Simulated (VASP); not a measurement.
Write the native input for VASP 6.6.1 that does the following.

- Task: single point
- Functional: PBE
- Potentials or basis: VASP PAW PBE potentials, release 64 (Ta_pv, F)
- Cutoff: 520 eV
- k mesh: 7 × 7 × 7
- Occupations: gaussian, width 0.017 eV
- Spin: no spin polarisation
- Further INCAR settings: ALGO = Normal; EDIFF = 1e-06; NBANDS = 24

The structure of TaF3 lies in POSCAR:

```
TaF3
1.0
    3.9012000000      0.0000000000      0.0000000000
    0.0000000000      3.9012000000      0.0000000000
    0.0000000000      0.0000000000      3.9012000000
Ta F
1 3
Direct
    0.0000000000      0.0000000000      0.0000000000
    0.0000000000      0.0000000000      0.5000000000
    0.0000000000      0.5000000000      0.0000000000
    0.5000000000      0.0000000000      0.0000000000
```

These files were run (other wordings do the same):

INCAR

```
PREC = Accurate ; ENCUT = 520
EDIFF = 1E-6 ; ISMEAR = 0
SIGMA = 0.017 ; LREAL = False
LASPH = True ; NELM = 60
ALGO = Normal ; ISIF = 2
LWAVE = False ; LCHARG = True
GGA = PE ; LELF = True
LVHAR = True ; NBANDS = 24
```

KPOINTS

```
regular mesh
0
Gamma
  7 7 7
```

Potentials or basis: VASP PAW PBE potentials, release 64 (Ta_pv, F).

Launch:

```bash
$ cat potpaw_PBE.64/Ta_pv/POTCAR potpaw_PBE.64/F/POTCAR > POTCAR
$ mpirun -np 1 vasp_std > vasp.out
```

Results of the run:

```
Pressure               : 26.1 GPa
Band gap on the k mesh : none (metal or under the smearing width)
```

Caveat: so large a pressure means that the cell lies far from this level's equilibrium, or that cutoff or potentials fall short.

It took 27 s on 1 thread of AMD EPYC 7R43 64-Core Processor (Zen 3) (shared host), peak memory 0.14 GiB.
